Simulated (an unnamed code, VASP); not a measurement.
# Cross-check of VO2 between VASP and the unnamed code, part 2 of 3

Wanted: the spread between two codes on one cell, functional and k mesh.  The cell comes out of the VASP series on this material, whose earlier steps may have relaxed, scaled or displaced it; both programs get it as it stands.

VASP 6.6.1 and the unnamed code.

So far: Set-up; VASP: zone-centre phonons, LDA, DFT+U.

**2. VASP: zone-centre phonons, LDA, DFT+U (continued)**

Level of this step: LDA, DFT+U (V d 4 eV), spin-polarised from a ferromagnetic start; plane waves and PAW (V_sv, O) (VASP).

Parts of OUTCAR (step 2):

```text
ion  position               nearest neighbor table
   1  0.250  1.000  0.250-   8 1.88   9 1.88  10 1.95   7 1.95  12 1.95   5 1.95
   2  0.750  0.500  0.250-   7 1.88  10 1.88   9 1.95   8 1.95  11 1.95   6 1.95
   3  0.750  0.000  0.750-   6 1.88  11 1.88  12 1.95   5 1.95  10 1.95   7 1.95
   4  0.250  0.500  0.750-   5 1.88  12 1.88  11 1.95   6 1.95   9 1.95   8 1.95
   5  0.100  0.800  0.900-   4 1.88   3 1.95   1 1.95
   6  0.900  0.300  0.600-   3 1.88   4 1.95   2 1.95
   7  0.900  0.200  0.100-   2 1.88   1 1.95   3 1.95
   8  0.100  0.700  0.400-   1 1.88   2 1.95   4 1.95
   9  0.400  0.300  0.100-   1 1.88   2 1.95   4 1.95
  10  0.600  0.800  0.400-   2 1.88   1 1.95   3 1.95
  11  0.600  0.700  0.900-   3 1.88   4 1.95   2 1.95
  12  0.400  0.200  0.600-   4 1.88   3 1.95   1 1.95

  LATTYP: Found a simple monoclinic cell.
 ALAT       =     5.3441028857
 B/A-ratio  =     0.8298903733
 C/A-ratio  =     1.0000819963
 COS(beta)  =    -0.3784211455

 Subroutine GETGRP returns: Found  4 space group operations
 (whereof  2 operations were pure point group operations)

The static configuration has the point symmetry S_2 .
 The point group associated with its full space group is C_2h.

 Found     30 irreducible k-points:

   k-points           NKPTS =     30   k-points in BZ     NKDIM =     30   number of bands    NBANDS=     68

   dimension x,y,z NGX =    40 NGY =   36 NGZ =   40
   dimension x,y,z NGXF=    80 NGYF=   72 NGZF=   80

   ENCUT  =  520.0 eV  38.22 Ry    6.18 a.u.   9.94  8.25  9.94*2*pi/ulx,y,z

   NELECT =     100.0000    total number of electrons

 k-points in reciprocal lattice and weights: Automatic mesh
   0.00000000  0.00000000  0.00000000       0.013
   0.25000000  0.00000000  0.00000000       0.025
   0.50000000  0.00000000  0.00000000       0.013
   0.00000000  0.20000000  0.00000000       0.025
   0.25000000  0.20000000  0.00000000       0.050
   0.50000000  0.20000000  0.00000000       0.025
   0.00000000  0.40000000  0.00000000       0.025
   0.25000000  0.40000000  0.00000000       0.050
   0.50000000  0.40000000  0.00000000       0.025
[...]
0.25000000  0.40000000  0.50000000       0.050
   0.50000000  0.40000000  0.50000000       0.025

atom =   1  type =  1  l = 2

 onsite density matrix

spin component  1

  0.4532 -0.1432  0.1539  0.1461  0.0346
 -0.1432  0.3154 -0.0207 -0.1301 -0.0639
  0.1539 -0.0207  0.3968  0.2485  0.0655
  0.1461 -0.1301  0.2485  0.5469  0.1308
  0.0346 -0.0639  0.0655  0.1308  0.2162

spin component  2

  0.2262 -0.0200 -0.0221 -0.0957 -0.0437
 -0.0200  0.2085  0.0886  0.0199 -0.0153
 -0.0221  0.0886  0.1729 -0.0171 -0.0221
 -0.0957  0.0199 -0.0171  0.1484  0.0151
 -0.0437 -0.0153 -0.0221  0.0151  0.1424

 occupancies and eigenvectors

  o =  0.0632  v =  0.0000  0.0000  0.0000  0.0000  0.0000 -0.4681  0.2924 -0.4747 -0.6527 -0.2097      0.0000  0.0000  0.0000  0.0000  0.0000  0.0000  0.0000  0.0000  0.0000  0.0000
  o =  0.1149  v =  0.0000  0.0000  0.0000  0.0000  0.0000 -0.3781 -0.5965  0.5562 -0.2972 -0.3217      0.0000  0.0000  0.0000  0.0000  0.0000  0.0000  0.0000  0.0000  0.0000  0.0000
  o =  0.1282  v =  0.0000  0.0000  0.0000  0.0000  0.0000 -0.0050 -0.0004  0.2493 -0.4529  0.8560      0.0000  0.0000  0.0000  0.0000  0.0000  0.0000  0.0000  0.0000  0.0000  0.0000
  o =  0.1449  v =  0.3791  0.5962 -0.5572  0.2949  0.3216  0.0000  0.0000  0.0000  0.0000  0.0000      0.0000  0.0000  0.0000  0.0000  0.0000  0.0000  0.0000  0.0000  0.0000  0.0000
  o =  0.1657  v = -0.0059 -0.0004  0.2492 -0.4538  0.8555  0.0000  0.0000  0.0000  0.0000  0.0000      0.0000  0.0000  0.0000  0.0000  0.0000  0.0000  0.0000  0.0000  0.0000  0.0000
  o =  0.2758  v =  0.0000  0.0000  0.0000  0.0000  0.0000  0.3790  0.5980  0.5524 -0.3033 -0.3189      0.0000  0.0000  0.0000  0.0000  0.0000  0.0000  0.0000  0.0000  0.0000  0.0000
  o =  0.3056  v =  0.3789  0.5977  0.5526 -0.3035 -0.3191  0.0000  0.0000  0.0000  0.0000  0.0000      0.0000  0.0000  0.0000  0.0000  0.0000  0.0000  0.0000  0.0000  0.0000  0.0000
[...]
-1.409933  3.547233  4.414629     0.211446   -0.250116   -0.133454
      3.514602  1.329724  3.066552     0.211446    0.250116   -0.133454
      4.593876  0.887786  0.622166    -0.211446    0.250116    0.133454
     -0.330659  3.105296  1.970243    -0.211446   -0.250116    0.133454
      1.922794  1.328881  0.546864     0.211345    0.249977   -0.133292
      2.340423  3.546391  2.045544     0.211345   -0.249977   -0.133292
      1.261149  3.106138  4.489931    -0.211345   -0.249977    0.133292
      0.843520  0.888629  2.991251    -0.211345    0.249977    0.133292

   2 f  =   20.132742 THz   126.497747 2PiTHz  671.555978 cm-1    83.262292 meV
             X         Y         Z           dx          dy          dz
      0.796281  4.434486  1.259206     0.000135    0.000360   -0.000114
      3.466936  2.216976  1.333202     0.000135   -0.000360   -0.000114
      2.387662  0.000534  3.777589     0.000135    0.000360   -0.000114
     -0.282994  2.218044  3.703593     0.000135   -0.000360   -0.000114
     -1.409933  3.547233  4.414629    -0.297646    0.179790   -0.065055
      3.514602  1.329724  3.066552    -0.297646   -0.179790   -0.065055
      4.593876  0.887786  0.622166    -0.297646    0.179790   -0.065055
     -0.330659  3.105296  1.970243    -0.297646   -0.179790   -0.065055
      1.922794  1.328881  0.546864     0.297381    0.179334    0.065223
      2.340423  3.546391  2.045544     0.297381   -0.179334    0.065223
      1.261149  3.106138  4.489931     0.297381    0.179334    0.065223
      0.843520  0.888629  2.991251     0.297381   -0.179334    0.065223

   3 f  =   20.117667 THz   126.403030 2PiTHz  671.053141 cm-1    83.199948 meV
             X         Y         Z           dx          dy          dz
      0.796281  4.434486  1.259206    -0.000063    0.000162    0.000184
      3.466936  2.216976  1.333202     0.000063    0.000162   -0.000184
      2.387662  0.000534  3.777589    -0.000063    0.000162    0.000184
     -0.282994  2.218044  3.703593     0.000063    0.000162   -0.000184
     -1.409933  3.547233  4.414629    -0.068932    0.179339    0.296320
      3.514602  1.329724  3.066552     0.068932    0.179339   -0.296320
      4.593876  0.887786  0.622166    -0.068932    0.179339    0.296320
     -0.330659  3.105296  1.970243     0.068932    0.179339   -0.296320
      1.922794  1.328881  0.546864    -0.068865   -0.179626    0.297107
      2.340423  3.546391  2.045544     0.068865   -0.179626   -0.297107
      1.261149  3.106138  4.489931    -0.068865   -0.179626    0.297107
      0.843520  0.888629  2.991251     0.068865   -0.179626   -0.297107

   4 f  =   17.979800 THz   112.970418 2PiTHz  599.741587 cm-1    74.358446 meV
             X         Y         Z           dx          dy          dz
      0.796281  4.434486  1.259206    -0.125134   -0.102612   -0.055992
      3.466936  2.216976  1.333202     0.125134   -0.102612    0.055992
      2.387662  0.000534  3.777589     0.125134    0.102612    0.055992
     -0.282994  2.218044  3.703593    -0.125134    0.102612   -0.055992
     -1.409933  3.547233  4.414629     0.255050   -0.212200   -0.026439
      3.514602  1.329724  3.066552    -0.255050   -0.212200    0.026439
      4.593876  0.887786  0.622166    -0.255050    0.212200    0.026439
     -0.330659  3.105296  1.970243     0.255050    0.212200   -0.026439
      1.922794  1.328881  0.546864     0.254244    0.211172   -0.025799
      2.340423  3.546391  2.045544    -0.254244    0.211172    0.025799
      1.261149  3.106138  4.489931    -0.254244   -0.211172    0.025799
      0.843520  0.888629  2.991251     0.254244   -0.211172   -0.025799

   5 f  =   17.979605 THz   112.969191 2PiTHz  599.735075 cm-1    74.357639 meV
             X         Y         Z           dx          dy          dz
      0.796281  4.434486  1.259206    -0.003282   -0.102423    0.136866
      3.466936  2.216976  1.333202    -0.003282    0.102423    0.136866
      2.387662  0.000534  3.777589     0.003282    0.102423   -0.136866
     -0.282994  2.218044  3.703593     0.003282   -0.102423   -0.136866
     -1.409933  3.547233  4.414629    -0.133252    0.212040    0.217815
      3.514602  1.329724  3.066552    -0.133252   -0.212040    0.217815
      4.593876  0.887786  0.622166     0.133252   -0.212040   -0.217815
     -0.330659  3.105296  1.970243     0.133252    0.212040   -0.217815
      1.922794  1.328881  0.546864     0.133000    0.212033   -0.218996
      2.340423  3.546391  2.045544     0.133000   -0.212033   -0.218996
      1.261149  3.106138  4.489931    -0.133000   -0.212033    0.218996
      0.843520  0.888629  2.991251    -0.133000    0.212033    0.218996

   6 f  =   17.074229 THz   107.280547 2PiTHz  569.534988 cm-1    70.613307 meV
             X         Y         Z           dx          dy          dz
      0.796281  4.434486  1.259206     0.001068    0.000389    0.000958
      3.466936  2.216976  1.333202    -0.001068    0.000389   -0.000958
      2.387662  0.000534  3.777589    -0.001068   -0.000389   -0.000958
     -0.282994  2.218044  3.703593     0.001068   -0.000389    0.000958
     -1.409933  3.547233  4.414629    -0.211272    0.249018    0.131974
      3.514602  1.329724  3.066552     0.211272    0.249018   -0.131974
      4.593876  0.887786  0.622166     0.211272   -0.249018   -0.131974
     -0.330659  3.105296  1.970243    -0.211272   -0.249018    0.131974
      1.922794  1.328881  0.546864     0.212054    0.251414   -0.133262
      2.340423  3.546391  2.045544    -0.212054    0.251414    0.133262
      1.261149  3.106138  4.489931    -0.212054   -0.251414    0.133262
      0.843520  0.888629  2.991251     0.212054   -0.251414   -0.133262

   7 f  =   16.042779 THz   100.799753 2PiTHz  535.129505 cm-1    66.347573 meV
             X         Y         Z           dx          dy          dz
      0.796281  4.434486  1.259206    -0.091342    0.150532    0.057230
      3.466936  2.216976  1.333202    -0.091342   -0.150532    0.057230
      2.387662  0.000534  3.777589    -0.091342    0.150532    0.057230
     -0.282994  2.218044  3.703593    -0.091342   -0.150532    0.057230
     -1.409933  3.547233  4.414629     0.081160   -0.314147   -0.051089
      3.514602  1.329724  3.066552     0.081160    0.314147   -0.051089
      4.593876  0.887786  0.622166     0.081160   -0.314147   -0.051089
     -0.330659  3.105296  1.970243     0.081160    0.314147   -0.051089
      1.922794  1.328881  0.546864     0.081715    0.313947   -0.050956
      2.340423  3.546391  2.045544     0.081715   -0.313947   -0.050956
      1.261149  3.106138  4.489931     0.081715    0.313947   -0.050956
      0.843520  0.888629  2.991251     0.081715   -0.313947   -0.050956

   8 f  =   16.042333 THz   100.796949 2PiTHz  535.114617 cm-1    66.345727 meV
             X         Y         Z           dx          dy          dz
      0.796281  4.434486  1.259206    -0.128515    0.108367    0.076141
      3.466936  2.216976  1.333202     0.128515    0.108367   -0.076141
      2.387662  0.000534  3.777589    -0.128515    0.108367    0.076141
     -0.282994  2.218044  3.703593     0.128515    0.108367   -0.076141
     -1.409933  3.547233  4.414629     0.269020   -0.096401   -0.161959
      3.514602  1.329724  3.066552    -0.269020   -0.096401    0.161959
      4.593876  0.887786  0.622166     0.269020   -0.096401   -0.161959
     -0.330659  3.105296  1.970243    -0.269020   -0.096401    0.161959
      1.922794  1.328881  0.546864    -0.269763   -0.096953    0.160859
    [... 420 further lines ...]
      2.340423  3.546391  2.045544     0.198467    0.000204   -0.095144
      1.261149  3.106138  4.489931     0.198467   -0.000204   -0.095144
      0.843520  0.888629  2.991251     0.198467    0.000204   -0.095144

 ELASTIC MODULI CONTR FROM IONIC RELAXATION (kBar)
 Direction    XX          YY          ZZ          XY          YZ          ZX
 --------------------------------------------------------------------------------
 XX        -361.0061    103.2697    245.3262     -0.0000     -0.0000   -103.9243
 YY         103.2697   -151.0715     50.6397      0.0000      0.0000    -57.7550
 ZZ         245.3262     50.6397   -353.7242     -0.0000     -0.0000    109.6129
 XY          -0.0000      0.0000     -0.0000   -209.2588    -93.0037      0.0000
 YZ          -0.0000      0.0000     -0.0000    -93.0037   -297.4278      0.0000
 ZX        -103.9243    -57.7550    109.6129      0.0000      0.0000   -127.4749
 --------------------------------------------------------------------------------

 total charge
# of ion       s       p       d       tot
------------------------------------------
    1        2.303   6.361   2.795  11.459
    2        2.303   6.361   2.795  11.459
    3        2.303   6.361   2.795  11.459
    4        2.303   6.361   2.795  11.459
    5        1.559   3.494   0.000   5.052
    6        1.559   3.494   0.000   5.052
    7        1.559   3.494   0.000   5.052
    8        1.559   3.494   0.000   5.052
    9        1.559   3.494   0.000   5.052
   10        1.559   3.494   0.000   5.052
   11        1.559   3.494   0.000   5.052
   12        1.559   3.494   0.000   5.052
--------------------------------------------------
tot         21.681  53.395  11.180  86.257

 magnetization (x)
# of ion       s       p       d       tot
------------------------------------------
    1        0.013   0.011   1.027   1.051
    2        0.013   0.011   1.027   1.051
    3        0.013   0.011   1.027   1.051
    4        0.013   0.011   1.027   1.051
    5       -0.002  -0.039   0.000  -0.041
    6       -0.002  -0.039   0.000  -0.041
    7       -0.002  -0.039   0.000  -0.041
    8       -0.002  -0.039   0.000  -0.041
    9       -0.002  -0.038   0.000  -0.040
   10       -0.002  -0.038   0.000  -0.040
   11       -0.002  -0.038   0.000  -0.040
   12       -0.002  -0.038   0.000  -0.040
--------------------------------------------------
tot          0.035  -0.262   4.107   3.880
```

CONTCAR:

```
VO2
   1.00000000000000
     5.3424908930999999    0.0000000000000000    0.1480217490000000
     0.0000000000000000    4.4350195387999998    0.0000000000000000
    -2.1585484250999998    0.0000000000000000    4.8887732970000002
  V               O
     4     8
Direct
     0.2500551737999999    0.9998796098999989    0.2499998730000002
     0.7499448262000001    0.4998796098999989    0.2500001269999998
     0.7499448262000001    0.0001203901000011    0.7500001269999998
     0.2500551737999999    0.5001203901000011    0.7499998730000002
     0.0997190749000012    0.7998236278999968    0.8999944217000007
     0.9002809250999988    0.2998236278999968    0.6000055782999993
     0.9002809250999988    0.2001763721000032    0.1000055782999993
     0.0997190749000012    0.7001763721000032    0.3999944217000007
     0.3989810636419936    0.2996336516999989    0.0967126151877282
     0.5997942390999995    0.7996336516999989    0.4002562116999968
     0.5997942390999995    0.7003663483000011    0.9002562116999968
     0.4002057609000005    0.2003663483000011    0.5997437883000032
```

What the underlying runs cost (LDA+U, spin-polarised, VO2, 12 atoms, k-mesh 4×5×4), on shared hosts:

| program | run | cutoff | hardware | wall time |
| --- | --- | --- | --- | --- |
| VASP | finite displacements | 520 eV | 8 MPI ranks of Intel Xeon 6975P-C (Granite Rapids) | not given |
| unnamed code | DFPT phonons | 420 eV | 4 threads of Arm Neoverse V2 | 6.8 min |

[end of part 2 of 3]

[Lines on the potential files, build, host, timing and source positions are cut from VASP's logs without a mark.]

[Logs are printed without paths, hosts, clocks, repeated set-up lines and the standing remarks that a program may print on its own settings, such as how far it seeks lower states.]

[Hosts, paths, dates, database ids (printed as entryN), source tags and the programs' standing remarks are cut or masked in the printed files.]
